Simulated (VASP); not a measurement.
Here is a VASP 6.6.1 calculation.

The input INCAR:

```
SYSTEM = ZrBrN
PREC = Accurate
ENCUT = 600
EDIFF = 1E-6
ISMEAR = -1
SIGMA = 0.05
LREAL = .FALSE.
LASPH = .TRUE.
NELM = 60
ALGO = Normal
ISIF = 3
LWAVE = .FALSE.
LCHARG = .FALSE.
GGA = RP
IVDW = 12
IBRION = 2
NSW = 60
EDIFFG = -0.02
```

File KPOINTS:

```
regular mesh
0
G
  5 5 3
  0 0 0
```

The input POSCAR:

```
ZrBrN
1.0
    3.6197377800      0.0000000000      0.0000000000
    0.0000000000      4.1192916600      0.0000000000
    0.0000000000      0.0000000000      9.0223869100
Zr Br N
2 2 2
Direct
    0.5000000000      0.0000000000      0.9019942000
    0.0000000000      0.5000000000      0.0980058000
    0.5000000000      0.5000000000      0.3298596800
    0.0000000000      0.0000000000      0.6701403200
    0.5000000000      0.5000000000      0.9694877900
    0.0000000000      0.0000000000      0.0305122100
```

Potentials or basis: VASP PAW PBE potentials, release 64 (Zr_sv, Br, N).

Command:

```console
$ cat potpaw_PBE.64/Zr_sv/POTCAR potpaw_PBE.64/Br/POTCAR potpaw_PBE.64/N/POTCAR > POTCAR
$ mpirun -np 1 vasp_std > vasp.out
```

Q: What does it give for the space group after relaxing (to 0.05 Å)?

A: Pmmn (No. 59).

Q: Predict the relaxed volume.

A: 19.12 Å³/atom.

Forces in eV/Å, atoms in the order of the input:
```
Zr   0.000  0.000 -0.017
Zr   0.000  0.000  0.017
Br   0.000  0.000  0.004
Br   0.000  0.000 -0.004
N    0.000  0.000 -0.002
N    0.000  0.000  0.002
```

Caveat: the PAW data sets were made with another functional, which shifts forces and pressure a little.

Cost: the RPBE+D3(BJ) cell relaxation behind this (6 atoms in its input) took 26 min on one MPI rank of AMD EPYC 7R43 (Zen 3). The host was shared with other jobs, which can slow a run.
